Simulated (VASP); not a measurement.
Li3Al2, 5 atoms in the cell. The structure is trigonal, space group R-3m (No. 166). Conventional cell: a = 4.434 Å, b = 4.434 Å, c = 14.119 Å, α = 90.00°, β = 90.00°, γ = 120.00°. Li (site symmetry 3m) is surrounded by 7 Al at 2.73 to 3.13 Å and 4 Li at 2.74 to 2.76 Å. Li (site symmetry -3m) has 6 Li at 2.74 Å and 2 Al at 2.77 Å as nearest neighbours. Al (site symmetry 3m) has 3 Al at 2.69 Å and 5 Li at 2.73 to 2.91 Å as nearest neighbours. The cell comes from a database or a generator and needn't be the stable form of this composition.

| Property | Result |
| --- | --- |
| Program | VASP 6.6.1 |
| Task | relaxation of cell and atoms |
| Functional | PBE |
| Potentials or basis | VASP PAW PBE potentials, release 64 (Li_sv, Al) |
| Cutoff | 600 eV |
| k mesh | 12 × 12 × 12 |
| Occupations | gaussian, width 0.1 eV |
| Spin | no spin polarisation |
| Dipole correction | no |
| Further INCAR settings | ALGO = Fast; EDIFF = 1e-06; IBRION = 2; EDIFFG = -0.01; NSW = 100; ISIF = 3 |

Potentials or basis: VASP PAW PBE potentials, release 64 (Li_sv, Al).

Run with:

```sh
$ cat potpaw_PBE.64/Li_sv/POTCAR potpaw_PBE.64/Al/POTCAR > POTCAR
$ mpirun -np 1 vasp_std > vasp.out
```

Hardware: 1 thread of AMD EPYC 9R45 96-Core Processor (Zen 5), on a shared host.

How long does it take, and how much memory?

Run time: 15 min on 1 thread of AMD EPYC 9R45 96-Core Processor (Zen 5), on a shared host, peak memory 0.41 GiB. Counts: scf iterations 50, k points 189, ion steps 5.
